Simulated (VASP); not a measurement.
# LaS: the relaxed cell at several levels, part 3 of 3

Aim: relax LaS at several levels and hold each cell against experiment. The start is a cell from a database of measured crystal structures.

VASP 6.6.1, plane waves and PAW; the level of theory is named at each step.

Still holding for the runs below: This run has no spin polarisation. Its electron count is odd, so without a moment it is a metal by construction. The k-mesh is coarse for a metal.

So far. Step 4 (Relaxation with PBE): It ends at 25.41 Å³/atom, +1.3 % from the start, with 0.00 GPa left. The conventional cell has a = 5.880 Å. Step 5 (Relaxation with r2SCAN): It ends at 25.47 Å³/atom, +1.6 % from the start, with -0.02 GPa left. The conventional cell has a = 5.885 Å.

### Step 6. Relaxation with PBEsol + D3(BJ)

This step: PBEsol with D3(BJ); plane waves and PAW (La, S) (VASP 6.6.1).

A dispersion term adds the long-range attraction that semilocal functionals lack. D3 with Becke-Johnson damping keeps a finite attraction at short range.

INCAR reads:

```
SYSTEM = LaS
PREC = Accurate
ENCUT = 520
EDIFF = 1E-06
NELM = 100
ISMEAR = -1
SIGMA = 0.05
LREAL = .FALSE.
ALGO = Normal
GGA = PS
IVDW = 12
NBANDS = 14
LASPH = .TRUE.
LORBIT = 11
LWAVE = .FALSE.
LCHARG = .FALSE.
KPAR = 2
IBRION = 2
NSW = 60
ISIF = 3
EDIFFG = -0.01
```

POSCAR reads:

```
LaS
1.0
    0.0000000000      2.9270000000      2.9270000000
    2.9270000000      0.0000000000      2.9270000000
    2.9270000000      2.9270000000      0.0000000000
La S
1 1
Direct
    0.0000000000      0.0000000000      0.0000000000
    0.5000000000      0.5000000000      0.5000000000
```

KPOINTS reads:

```
Automatic mesh
0
Gamma
7 7 7
0 0 0
```

The projector-augmented-wave data sets are La and S (PBE family, release 64).

Run with:

```console
$ mpirun -np 2 vasp_std
```

The log of the run:

```text
[banner, memory and clock lines left out]
running    2 mpi-ranks, on    1 nodes
[...]
[... a notice as in an earlier step ...]

 LDA part: xc-table for (Slater+PW92), standard interpolation
 POSCAR, INCAR and KPOINTS ok, starting setup
[...]
entering main loop
       N       E                     dE             d eps       ncg     rms          rms(c)
[... 15 cycles as in an earlier step ...]
   1 F= -.15046862E+02 E0= -.15040357E+02  d E =-.150469E+02
[...]
N       E                     dE             d eps       ncg     rms          rms(c)
DAV:   1    -0.151464200552E+02   -0.96167E+00   -0.34548E+01   728   0.594E+01    0.747E+00
DAV:   2    -0.143143170005E+02    0.83210E+00   -0.21720E+00   856   0.225E+01    0.266E+00
DAV:   3    -0.140633153173E+02    0.25100E+00   -0.10903E+00   968   0.100E+01    0.158E+00
DAV:   4    -0.140701515739E+02   -0.68363E-02   -0.74659E-02   904   0.314E+00    0.571E-01
[...]
DAV:  10    -0.140713136417E+02   -0.12831E-04   -0.10031E-04   772   0.817E-02    0.173E-02
DAV:  11    -0.140713145775E+02   -0.93582E-06   -0.10398E-05   910   0.316E-02    0.117E-02
DAV:  12    -0.140713145784E+02   -0.86720E-09   -0.36680E-07   464   0.584E-03
   2 F= -.15044329E+02 E0= -.15038560E+02  d E =0.253315E-02
 trial-energy change:    0.002533  1 .order    0.011465   -0.178678    0.201608
 step:   0.5051(harm=  0.4699)  dis= 0.00000  next Energy=   -15.093136 (dE=-0.463E-01)
[...]
N       E                     dE             d eps       ncg     rms          rms(c)
DAV:   1    -0.144523546861E+02   -0.38104E+00   -0.82559E+00   716   0.270E+01    0.332E+00
DAV:   2    -0.142249179075E+02    0.22744E+00   -0.11361E+00   978   0.133E+01    0.119E+00
DAV:   3    -0.141780660775E+02    0.46852E-01   -0.15893E-01   940   0.316E+00    0.326E-01
DAV:   4    -0.141775163697E+02    0.54971E-03   -0.97402E-03   910   0.647E-01    0.324E-01
[...]
DAV:   9    -0.141779293323E+02    0.38825E-06   -0.29277E-05   978   0.326E-02    0.872E-03
DAV:  10    -0.141779300813E+02   -0.74902E-06   -0.18434E-05   838   0.297E-02    0.658E-03
DAV:  11    -0.141779304611E+02   -0.37974E-06   -0.13483E-06   516   0.120E-02
   3 F= -.15093959E+02 E0= -.15087811E+02  d E =-.470969E-01
[...]
reached required accuracy - stopping structural energy minimisation
```

Run time: 16 s. Hardware: 2 MPI ranks of Intel Xeon 6975P-C (Granite Rapids), shared host; peak memory 0.39 GiB; 32 s of CPU time.

OUTCAR, selected parts (step 6):

```text
 Edisp (eV)   -0.97301

 Edisp (eV)   -0.91603

  Total      -0.01777    -0.01777    -0.01777     0.00000     0.00000     0.00000
  in kB      -0.60159    -0.60159    -0.60159     0.00000     0.00000     0.00000
  external pressure =       -0.60 kB  Pullay stress =        0.00 kB

 POSITION                                       TOTAL-FORCE (eV/Angst)
 -----------------------------------------------------------------------------------
      0.00000      0.00000      0.00000         0.000000     -0.000000      0.000000
      2.87097      2.87097      2.87097         0.000000      0.000000     -0.000000
 -----------------------------------------------------------------------------------
    total drift:                                0.000000     -0.000000     -0.000000

  FREE ENERGIE OF THE ION-ELECTRON SYSTEM (eV)
  ---------------------------------------------------
  free  energy   TOTEN  =       -15.0939588519 eV

  energy  without entropy=      -15.0816637680  energy(sigma->0) =      -15.08781131

[... 2 parts as in an earlier step ...]

[... 2 further parts left out ...]
[key lines of the parts left out:]
E-fermi :   9.4417
```

It ends at 23.66 Å³/atom, -5.6 % from the start, with -0.06 GPa left. The conventional cell has a = 5.742 Å. Against plain PBEsol, the dispersion term moves a by -1.1 %.

### Step 7. The cells as a table

This step: relaxed cells at several levels; plane waves and PAW (VASP 6.6.1).

This step runs nothing: it gathers the runs above.

Lengths are those of the conventional cell; cost is the wall time of each run, as given at its step, times its ranks, without the set-up around it. Results by level, by row:

```csv
level,volume (Å³/atom),change from the start (%),a (Å),cost (core minutes)
PBEsol,24.46,-2.5,5.805,0.507
LDA,24.06,-4.1,5.774,0.32
PBE,25.41,1.3,5.88,0.427
r2SCAN,25.47,1.6,5.885,1.23
PBEsol + D3(BJ),23.66,-5.6,5.742,0.547
```

### Step 8. Summary of results

| Item | Value |
| --- | --- |
| volume, PBEsol | 24.46 Å³/atom |
| volume, LDA | 24.06 Å³/atom |
| volume, PBE | 25.41 Å³/atom |
| volume, r2SCAN | 25.47 Å³/atom |
| volume, PBEsol + D3(BJ) | 23.66 Å³/atom |

For LaS the levels give volumes between 23.66 Å³/atom (PBEsol + D3(BJ)) and 25.47 Å³/atom (r2SCAN), a spread of 7.7 %, while the cost of the finished runs spans a factor of 3.9. Within 1 % of experiment on every length: PBEsol, PBE and r2SCAN. The nearest, PBE, is among the cheap ones. Thermal and zero-point expansion, often some tenths of a per cent in length, bear on this order: with the measured lengths lowered by an assumed 0.4 % the nearest becomes PBEsol. The costs hold the number of ionic steps as well as the price of the functional. Adding D3(BJ) to PBEsol changes the volume by -3.2 % (a by -1.1 %). Within 0.02 Å all end in space group Fm-3m; the runs can't lower the symmetry of the start. The k-sampling is coarse for a metal, so the Fermi level, pressures and the shape of the cell carry errors. Each is a single relaxation on the plane waves of the start cell, so larger changes of volume carry a basis-set error that was not tested here.

Computed beside measured:

```
              quantity  measured          PBEsol             LDA             PBE          r2SCAN  PBEsol + D3(BJ)
lattice constant a (Å)     5.852  5.805 (-0.8 %)  5.774 (-1.3 %)  5.880 (+0.5 %)  5.885 (+0.6 %)   5.742 (-1.9 %)
```

Measured values from arxiv:cond-mat/0701778 (2007).

**Verdict.** For the lattice constant a, of the levels listed nearest comes PBE (+0.5 %, good agreement) and farthest PBEsol + D3(BJ) (-1.9 %, a clear miss). The grades are ours: good and fair within 0.7 and 1.5 % for the lattice constant a. Zero-point motion and thermal expansion are not in the computed lattice constants.

[Lines on the potential files, build, host, timing and source positions are cut from VASP's logs without a mark.]

[Logs are printed without paths, hosts, clocks, repeated set-up lines and the standing remarks that a program may print on its own settings, such as how far it seeks lower states.]

[Hosts, paths, dates, database ids (printed as entryN), source tags and the programs' standing remarks are cut or masked in the printed files.]

[A measured line is paired with the nearest computed mode of its activity, which favours agreement.]

[In band tables of VASP the shares of atoms and orbitals are scaled to a sum of 1 inside the atoms' spheres.]
